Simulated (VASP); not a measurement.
# MnSe (I-4m2) in VASP: single point with r2SCAN

Aim: the single point of MnSe with r2SCAN.

All numbers are computed with VASP 6.6.1; they aren't measurements. Logs are shortened: lines on timing, memory, paths and dates and some standing lists are left out, and cuts for length are marked.

### Step 1. The cell of the first run

The structure is tetragonal, space group I-4m2 (No. 119). The conventional cell has a = 4.115 Å, b = 4.115 Å, c = 5.645 Å, α = 90.00°, β = 90.00°, γ = 90.00°. Within 3.3 Å of Mn (site symmetry -4m2) lie 4 Se at 2.50 Å. Se (site symmetry -4m2) has 4 Mn at 2.50 Å within 3.3 Å.

### Step 2. Single point, r2SCAN, collinear spin, ferromagnetic start (strain -0.0300 x Voigt [0, 0, 1, 0, 0, 0])

POSCAR

```
MnSe
1.0
    0.0000000000      2.9100000000      2.8227000000
    2.9100000000      0.0000000000      2.8227000000
    2.9100000000      2.9100000000      0.0000000000
Mn Se
1 1
Direct
    0.0000000000      0.0000000000      0.0000000000
    0.7500000000      0.7500000000      0.7500000000
```

INCAR.step1

```
SYSTEM = MnSe
ALGO     = Normal         ! electronic algorithm
EDIFF    = 1E-4           ! SCF threshold, eV
ENCUT    = 520            ! plane-wave cutoff, eV
GGA      = PE             ! functional
ISMEAR   = 0              ! smearing method
ISPIN    = 2              ! spin polarisation
LASPH    = .TRUE.         ! aspherical terms in the spheres
LCHARG   = .FALSE.        ! write CHGCAR
LMAXMIX  = 4              ! l up to which the mixer works
LREAL    = .FALSE.        ! projectors in reciprocal space
LWAVE    = .TRUE.         ! write WAVECAR
MAGMOM   = 4.8 0          ! initial moments
NBANDS   = 20             ! bands
NELM     = 150            ! most SCF steps
PREC     = Accurate       ! precision mode
SIGMA    = 0.05           ! smearing width, eV
```

INCAR.step2

```
SYSTEM = MnSe
ALGO     = Normal         ! electronic algorithm
EDIFF    = 1E-7           ! SCF threshold, eV
ENCUT    = 520            ! plane-wave cutoff, eV
ISIF     = 2              ! what is computed and relaxed
ISMEAR   = 0              ! smearing method
ISPIN    = 2              ! spin polarisation
ISTART   = 1            
LASPH    = .TRUE.         ! aspherical terms in the spheres
LCHARG   = .FALSE.        ! write CHGCAR
LMAXMIX  = 4              ! l up to which the mixer works
LMIXTAU  = .TRUE.       
LORBIT   = 11             ! projections on sites
LREAL    = .FALSE.        ! projectors in reciprocal space
LWAVE    = .FALSE.        ! write WAVECAR
MAGMOM   = 4.8 0          ! initial moments
METAGGA  = R2SCAN         ! meta-GGA
NBANDS   = 20             ! bands
NELM     = 150            ! most SCF steps
PREC     = Accurate       ! precision mode
SIGMA    = 0.05           ! smearing width, eV
```

KPOINTS

```
k-points
0
G
  10 10 10
  0 0 0
```

Potentials or basis: VASP PAW PBE potentials, release 64 (Mn_pv, Se).

Launch:

```bash
$ cat potpaw_PBE.64/Mn_pv/POTCAR potpaw_PBE.64/Se/POTCAR > POTCAR
$ cp INCAR.step1 INCAR
$ mpirun -np 1 vasp_std > vasp.out
$ cp INCAR.step2 INCAR
$ mpirun -np 1 vasp_std > vasp.out
```

OUTCAR:

```text
SYSTEM = MnSe
   EDIFF = 1E-7
   ENCUT = 520
   ISIF = 2
   ISMEAR = 0
   ISPIN = 2
   ISTART = 1
   LASPH = .TRUE.
   LORBIT = 11
   LREAL = .FALSE.
   METAGGA = R2SCAN
   NELM = 150
   PREC = Accurate

 ion  position               nearest neighbor table
   1  0.000  0.000  0.000-   2 2.50   2 2.50   2 2.50   2 2.50
   2  0.750  0.750  0.750-   1 2.50   1 2.50   1 2.50   1 2.50

  LATTYP: Found a body centered tetragonal cell.
 ALAT       =     4.1153614665
 C/A-ratio  =     1.3717871555

  Lattice vectors:

 A1 = (   0.0000000000,  -2.9100000000,  -2.8227000000)
 A2 = (   0.0000000000,   2.9100000000,  -2.8227000000)
 A3 = (   2.9100000000,   0.0000000000,   2.8227000000)

Analysis of symmetry for initial positions (statically):
=====================================================================
 Subroutine PRICEL returns:
 Original cell was already a primitive cell.

 Routine SETGRP: Setting up the symmetry group for a
 body centered tetragonal supercell.

 Subroutine GETGRP returns: Found  8 space group operations
 (whereof  8 operations were pure point group operations)
 out of a pool of 16 trial point group operations.

The static configuration has the point symmetry D_2d.

Analysis of symmetry for dynamics (positions and initial velocities):
=====================================================================
 Subroutine PRICEL returns:
 Original cell was already a primitive cell.

 Routine SETGRP: Setting up the symmetry group for a
 body centered tetragonal supercell.

 Subroutine GETGRP returns: Found  8 space group operations
 (whereof  8 operations were pure point group operations)
 out of a pool of 16 trial point group operations.

The dynamic configuration has the point symmetry D_2d.

Analysis of structural, dynamic, and magnetic symmetry:
=====================================================================
 Subroutine PRICEL returns:
 Original cell was already a primitive cell.

 Routine SETGRP: Setting up the symmetry group for a
 body centered tetragonal supercell.

 Subroutine GETGRP returns: Found  8 space group operations
 (whereof  8 operations were pure point group operations)
 out of a pool of 16 trial point group operations.

The overall configuration has the point symmetry D_2d.

 Subroutine INISYM returns: Found  8 space group operations
 (whereof  8 operations are pure point group operations),
 and found     1 'primitive' translations

[... 115 lines left out ...]
  volume/ion in A,a.u.               =      23.90       161.30
  Fermi-wavevector in a.u.,A,eV,Ry     =   1.203647  2.274563 19.711659  1.448766
  Thomas-Fermi vector in A             =   2.339394
   LORBIT       =     11    0 simple, 1 ext, 2 COOP (PROOUT), +10 PAW based schemes
   METAGGA = R2SCAN    functional components
   LHFCALC =     F    Hartree Fock is set to
   AEXX    =    0.0000 exact exchange contribution
   IVDW    =     0    specifies the selected vdW correction
   LEPSILON=     F    determine dielectric tensor
   LRPA    =     F    only Hartree local field effects (RPA)
 spin polarized calculation
 Gauss-broadening in eV      SIGMA  =   0.05
  energy-cutoff  :      520.00
  volume of cell :       47.81
 maximum number of plane-waves:      1308
   NGX = 15   NGY = 15   NGZ = 15

 number of electron      19.0000010 magnetization       4.9999987

 Free energy of the ion-electron system (eV)
  ---------------------------------------------------
  ext. energy  EPLUGINS =         0.00000000
  ---------------------------------------------------
  free energy    TOTEN  =       -30.81671847 eV

  energy without entropy =      -30.81671842  energy(sigma->0) =      -30.81671845

 E-fermi :   4.2992     XC(G=0):  -9.7850

 val. band max:        4.1730688467   @ k =   0.0000   0.0000   0.0000
 cond. band min:       4.4317980850   @ k =   0.5000   0.0000   0.5000
 fundamental gap:      0.2587292383
 Fermi energy:         4.2992345497

 spin component 1

 k-point     1 :       0.0000    0.0000    0.0000
  band No.  band energies     occupation
      1     -49.3356      1.00000
      2     -49.3224      1.00000
      3     -49.3222      1.00000
      4     -10.6781      1.00000
      5      -1.2953      1.00000
      6      -1.2953      1.00000
[... 541 lines left out ...]
     19      18.5370      0.00000
     20      19.5871      0.00000

 [... further k-points ...]

 spin component 2

 k-point     1 :       0.0000    0.0000    0.0000
  band No.  band energies     occupation
      1     -43.1836      1.00000
      2     -43.1743      1.00000
      3     -43.1736      1.00000
      4     -10.4091      1.00000
      5       0.8733      1.00000
      6       0.8734      1.00000
[... 541 lines left out ...]
     19      19.5584      0.00000
     20      20.5547      0.00000

 [... further k-points ...]

------------------------ aborting loop because EDIFF is reached ----------------------------------------

  FORCE on cell =-STRESS in cart. coord.  units (eV):
  Direction    XX          YY          ZZ          XY          YZ          ZX
  --------------------------------------------------------------------------------------
  -------------------------------------------------------------------------------------
  Total        1.6292833      1.6292833      1.7051554      0.0000000     -0.0000000     -0.0000000
  in kB       54.6042571     54.6042571     57.1470555      0.0000000     -0.0000000     -0.0000000
  external PRESSURE =      55.4518566 kB  Pullay stress =       0.0000000 kB

 VOLUME and BASIS-vectors are now :
 -----------------------------------------------------------------------------
  energy-cutoff  :      520.00
  volume of cell :       47.81
      direct lattice vectors                 reciprocal lattice vectors
     0.000000000  2.910000000  2.822700000    -0.171821306  0.171821306  0.177135367
     2.910000000  0.000000000  2.822700000     0.171821306 -0.171821306  0.177135367
     2.910000000  2.910000000  0.000000000     0.171821306  0.171821306 -0.177135367

 POSITION                                       TOTAL-FORCE (eV/Angst)
 -----------------------------------------------------------------------------------
      0.00000      0.00000      0.00000         0.000000      0.000000      0.000000
      4.36500      4.36500      4.23405        -0.000000     -0.000000     -0.000000
 -----------------------------------------------------------------------------------
    total drift:                                0.000429      0.000429      0.000318

  FREE ENERGIE OF THE ION-ELECTRON SYSTEM (eV)
  ---------------------------------------------------
  free  energy   TOTEN  =       -30.8167184732 eV

  energy  without entropy=      -30.8167184236  energy(sigma->0) =      -30.81671845

 total charge

# of ion       s       p       d       tot
------------------------------------------
    1        0.286   6.219   4.885  11.391
    2        1.427   2.558   0.030   4.015
--------------------------------------------------
tot          1.713   8.777   4.915  15.406

 magnetization (x)

# of ion       s       p       d       tot
------------------------------------------
    1        0.054   0.070   4.334   4.458
    2        0.012   0.049   0.022   0.082
--------------------------------------------------
tot          0.066   0.118   4.356   4.540
```

It took 6.4 min on 1 thread of Intel Xeon 6975P-C (Granite Rapids), shared host; peak memory 0.31 GiB.

What came out:

- Free energy: -30.8167 eV
- Pressure: 5.5 GPa
- Band gap on the k mesh: 0.26 eV (least direct gap 0.88 eV)
- Net moment: 5.00 μB per cell
- Site moments: Mn +4.46; Se +0.08 μB
- Valence electrons inside the program's atomic spheres: Mn 11.39; Se 4.01

Caveat: the cell differs from its parent crystal (strain -0.0300 x Voigt [0, 0, 1, 0, 0, 0]); the cell stands under pressure; semilocal functionals underestimate gaps, and a narrow one can read as zero; the PAW data sets were made with another functional, which shifts forces and pressure a little; a cell with one magnetic atom can't hold antiferromagnetic order, which such compounds often take.
